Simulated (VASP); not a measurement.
# Settings for Li: stacking-fault energies

Li, Fm-3m (no. 225), 12 atoms in the cell. PBE, tilted supercell; PAW potentials Li_sv (PBE set). VASP 6.6.1.

Wanted: fault energies within 12 mJ/m².

Slip plane: (111); Slip vector: 1/6<112>.

The series start from k-point spacing (1/Å): 0.25; Cutoff (eV): 630; Smearing width (eV): 0.15; Layers: 6. Each series keeps the choices made before it, and each single choice may use up half of a tolerance. Times cover all steps of a run.

## k-point spacing (1/Å)

| k-point spacing (1/Å) | Fault energies, largest deviation (mJ/m²) | Time (s) |
|---|---|---|
| 0.5 | 59 | 63 |
| 0.35 | 21 | 111 |
| 0.25 | 10 | 167 |
| 0.16 (reference) | 0 | 380 |

## Cutoff (eV)

| Cutoff (eV) | Fault energies, largest deviation (mJ/m²) | Time (s) |
|---|---|---|
| 380 | 7 | 230 |
| 500 | 0 | 226 |
| 630 | 0 | 380 |
| 800 (reference) | 0 | 439 |

## Smearing width (eV)

| Smearing width (eV) | Fault energies, largest deviation (mJ/m²) | Time (s) |
|---|---|---|
| 0.4 | 9 | 194 |
| 0.15 | 1 | 226 |
| 0.05 (reference) | 0 | 208 |

## Layers

| Layers | Fault energies, largest deviation (mJ/m²) | Time (s) |
|---|---|---|
| 4 | 2 | 219 |
| 6 | 11 | 226 |
| 9 | 14 | 396 |
| 12 (reference) | 0 | 944 |

## Question

The rows run from the loosest to the tightest. For each series: choose the loosest value from which every tighter one stays within half of the tolerance.

## Answer

- k-point spacing (1/Å): 0.16, the tightest run, since the next looser one is off by more than half of the tolerance (convergence isn't shown beyond it)
- Cutoff (eV): 500
- Smearing width (eV): 0.15
- Layers: 12, the tightest run, since the next looser one is off by more than half of the tolerance (convergence isn't shown beyond it)

## All choices together

| Input | Fault energies, largest deviation (mJ/m²) | Time (s) |
|---|---|---|
| unrelaxed, coarse mesh (naive) | 74 | 21 |
| chosen settings | 5 | 944 |
| reference settings throughout | 0 | 1979 |

The chosen settings stay within the tolerance of the reference run, but the reference itself isn't shown to be converged in: k-point spacing (1/Å), Layers.

Values of the reference run: Fault energies: 0, 13.14, 24.01, 16.91, 7.081 mJ/m².

## The input

INCAR.step1:
```
SYSTEM = Li
PREC     = Accurate       ! precision mode
ENCUT    = 750            ! plane-wave cutoff, eV
EDIFF    = 1E-7           ! SCF threshold, eV
ISMEAR   = 1              ! smearing method
SIGMA    = 0.15           ! smearing width, eV
ALGO     = Normal         ! electronic algorithm
LREAL    = .FALSE.        ! projectors in reciprocal space
LASPH    = .TRUE.         ! aspherical terms in the spheres
NELM     = 100            ! most SCF steps
LWAVE    = .FALSE.        ! write WAVECAR
LCHARG   = .FALSE.        ! write CHGCAR
IBRION   = 2              ! ionic algorithm
NSW      = 30             ! ionic steps
ISIF     = 3              ! what is computed and relaxed
EDIFFG   = -0.005         ! ionic threshold
KPAR     = 4             
```

INCAR.step2, as INCAR.step1 but for:
```
- ENCUT = 750
- EDIFF = 1E-7
- IBRION = 2
- NSW = 30
- ISIF = 3
- EDIFFG = -0.005
+ ENCUT = 500
+ EDIFF = 1E-6
+ NCORE = 1
```

INCAR.step3, as INCAR.step2 but for:
```
+ IBRION = 2
+ NSW = 20
+ EDIFFG = -0.02
```

KPOINTS.step1:
```
k-points
0
Gamma
  13 13 13
```

KPOINTS.step2:
```
Automatic mesh
0
Gamma
  15 15 2
  0 0 0
```

POSCAR.step1:
```
Li
1.0
    0.0000000000      2.2020000000      2.2020000000
    2.2020000000      0.0000000000      2.2020000000
    2.2020000000      2.2020000000      0.0000000000
Li
1
Direct
    0.0000000000      0.0000000000      0.0000000000
```

POSCAR.step2:
```
Li
1.0
    2.1571211980     -2.1571211980      0.0000000000
    0.0000000000      2.1571211980     -2.1571211980
   17.2569695841     17.2569695841     17.2569695841
Li
12
Direct
    0.6666666670      0.3333333330      0.0416666670
    0.0000000000      0.0000000000      0.1250000000
    0.3333333330      0.6666666670      0.2083333330
    0.6666666670      0.3333333330      0.2916666670
    0.0000000000      0.0000000000      0.3750000000
    0.3333333330      0.6666666670      0.4583333330
    0.6666666670      0.3333333330      0.5416666670
    0.0000000000      0.0000000000      0.6250000000
    0.3333333330      0.6666666670      0.7083333330
    0.6666666670      0.3333333330      0.7916666670
    0.0000000000      0.0000000000      0.8750000000
    0.3333333330      0.6666666670      0.9583333330
```

POSCAR.step3:
```
Li
1.0
    2.1571211980     -2.1571211980      0.0000000000
    0.0000000000      2.1571211980     -2.1571211980
   16.8974493844     17.4367296839     17.4367296839
Li
12
Selective dynamics
Direct
    0.6736111110      0.3368055560      0.0416666670  F F T
    0.0208333330      0.0104166670      0.1250000000  F F T
    0.3680555560      0.6840277780      0.2083333330  F F T
    0.7152777780      0.3576388890      0.2916666670  F F T
    0.0625000000      0.0312500000      0.3750000000  F F T
    0.4097222220      0.7048611110      0.4583333330  F F T
    0.7569444440      0.3784722220      0.5416666670  F F T
    0.1041666670      0.0520833330      0.6250000000  F F T
    0.4513888890      0.7256944440      0.7083333330  F F T
    0.7986111110      0.3993055560      0.7916666670  F F T
    0.1458333330      0.0729166670      0.8750000000  F F T
    0.4930555560      0.7465277780      0.9583333330  F F T
```

POSCAR.step4:
```
Li
1.0
    2.1571211980     -2.1571211980      0.0000000000
    0.0000000000      2.1571211980     -2.1571211980
   16.5379291848     17.6164897838     17.6164897838
Li
12
Selective dynamics
Direct
    0.6805555560      0.3402777780      0.0416666670  F F T
    0.0416666670      0.0208333330      0.1250000000  F F T
    0.4027777780      0.7013888890      0.2083333330  F F T
    0.7638888890      0.3819444440      0.2916666670  F F T
    0.1250000000      0.0625000000      0.3750000000  F F T
    0.4861111110      0.7430555560      0.4583333330  F F T
    0.8472222220      0.4236111110      0.5416666670  F F T
    0.2083333330      0.1041666670      0.6250000000  F F T
    0.5694444440      0.7847222220      0.7083333330  F F T
    0.9305555560      0.4652777780      0.7916666670  F F T
    0.2916666670      0.1458333330      0.8750000000  F F T
    0.6527777780      0.8263888890      0.9583333330  F F T
```

POSCAR.step5:
```
Li
1.0
    2.1571211980     -2.1571211980      0.0000000000
    0.0000000000      2.1571211980     -2.1571211980
   16.1784089851     17.7962498836     17.7962498836
Li
12
Selective dynamics
Direct
    0.6875000000      0.3437500000      0.0416666670  F F T
    0.0625000000      0.0312500000      0.1250000000  F F T
    0.4375000000      0.7187500000      0.2083333330  F F T
    0.8125000000      0.4062500000      0.2916666670  F F T
    0.1875000000      0.0937500000      0.3750000000  F F T
    0.5625000000      0.7812500000      0.4583333330  F F T
    0.9375000000      0.4687500000      0.5416666670  F F T
    0.3125000000      0.1562500000      0.6250000000  F F T
    0.6875000000      0.8437500000      0.7083333330  F F T
    0.0625000000      0.5312500000      0.7916666670  F F T
    0.4375000000      0.2187500000      0.8750000000  F F T
    0.8125000000      0.9062500000      0.9583333330  F F T
```

POSCAR.step6:
```
Li
1.0
    2.1571211980     -2.1571211980      0.0000000000
    0.0000000000      2.1571211980     -2.1571211980
   15.8188887854     17.9760099834     17.9760099834
Li
12
Selective dynamics
Direct
    0.6944444440      0.3472222220      0.0416666670  F F T
    0.0833333330      0.0416666670      0.1250000000  F F T
    0.4722222220      0.7361111110      0.2083333330  F F T
    0.8611111110      0.4305555560      0.2916666670  F F T
    0.2500000000      0.1250000000      0.3750000000  F F T
    0.6388888890      0.8194444440      0.4583333330  F F T
    0.0277777780      0.5138888890      0.5416666670  F F T
    0.4166666670      0.2083333330      0.6250000000  F F T
    0.8055555560      0.9027777780      0.7083333330  F F T
    0.1944444440      0.5972222220      0.7916666670  F F T
    0.5833333330      0.2916666670      0.8750000000  F F T
    0.9722222220      0.9861111110      0.9583333330  F F T
```

Commands (each step's output is kept before the next begins):
```
cat potpaw_PBE.64/Li_sv/POTCAR > POTCAR
cp INCAR.step1 INCAR
cp KPOINTS.step1 KPOINTS
cp POSCAR.step1 POSCAR
mpirun -np 4 vasp_std > vasp.out
rm WAVECAR CHG
cp INCAR.step2 INCAR
cp KPOINTS.step2 KPOINTS
cp POSCAR.step2 POSCAR
mpirun -np 4 vasp_std > vasp.out
rm WAVECAR CHG
cp INCAR.step3 INCAR
cp POSCAR.step3 POSCAR
mpirun -np 4 vasp_std > vasp.out
rm WAVECAR CHG
cp POSCAR.step4 POSCAR
mpirun -np 4 vasp_std > vasp.out
rm WAVECAR CHG
cp POSCAR.step5 POSCAR
mpirun -np 4 vasp_std > vasp.out
rm WAVECAR CHG
cp POSCAR.step6 POSCAR
mpirun -np 4 vasp_std > vasp.out
```

The chosen input took VASP 6.6.1 944 s on 4 cores (Intel Xeon 6975P-C (Granite Rapids)), a shared host.

## An input that fails: tetrahedra on too few k points

VASP's message: IBZKPT: tetrahedron method fails for NKPT<4. NKPT = 1.

Changes against the starting input:
```
(step 2)
- ISMEAR = 1
+ ISMEAR = -5
(KPOINTS.step2)
-  10 10 2
+  1 1 1
```
